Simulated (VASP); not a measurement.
**Sn2Pt: single point with PBE**

Sn2Pt:

```
Sn Pt
1.0
     0.00000    3.21250    3.21250
     3.21250    0.00000    3.21250
     3.21250    3.21250    0.00000
Sn Pt
2 1
Direct
  0.25000 0.25000 0.25000
  0.75000 0.75000 0.75000
  0.00000 0.00000 0.00000
```

```json
{"Program": "VASP 6.6.1", "Task": "single point", "Functional": "PBE", "Potentials or basis": "VASP PAW PBE potentials, release 64 (Sn_d, Pt)", "Cutoff": "520 eV", "k mesh": "6 × 6 × 6", "Occupations": "gaussian, width 0.1 eV", "Spin": "no spin polarisation"}
```

The pressure is 6.2 GPa and the band gap on the k mesh is none (metal or under the smearing width).

Levels at points of the mesh, in eV from the Fermi level:
| k point | band 15 | band 16 | band 17 | band 18 | band 19 | band 20 | band 21 | band 22 | band 23 | band 24 |
| --- | --- | --- | --- | --- | --- | --- | --- | --- | --- | --- |
| (0.00, 0.00, 0.00) | -3.63 | -3.63 | -2.83 | 2.45 | 2.45 | 2.45 | 2.78 | 2.78 | 2.78 | 4.05 |
| (0.50, 0.00, 0.00) | -4.07 | -3.59 | -3.59 | -0.63 | -0.63 | 0.81 | 1.03 | 2.82 | 2.82 | 8.05 |
| (0.50, 0.50, 0.00) | -3.92 | -3.52 | -3.52 | -3.36 | -3.36 | -0.52 | 2.16 | 7.20 | 7.20 | 7.63 |

Run time: 21 s on 1 thread of Intel(R) Xeon(R) 6975P-C (Granite Rapids), with other jobs on the host, peak memory 0.2 GiB.

Spin-orbit coupling is left out, which matters for the levels of Pt.
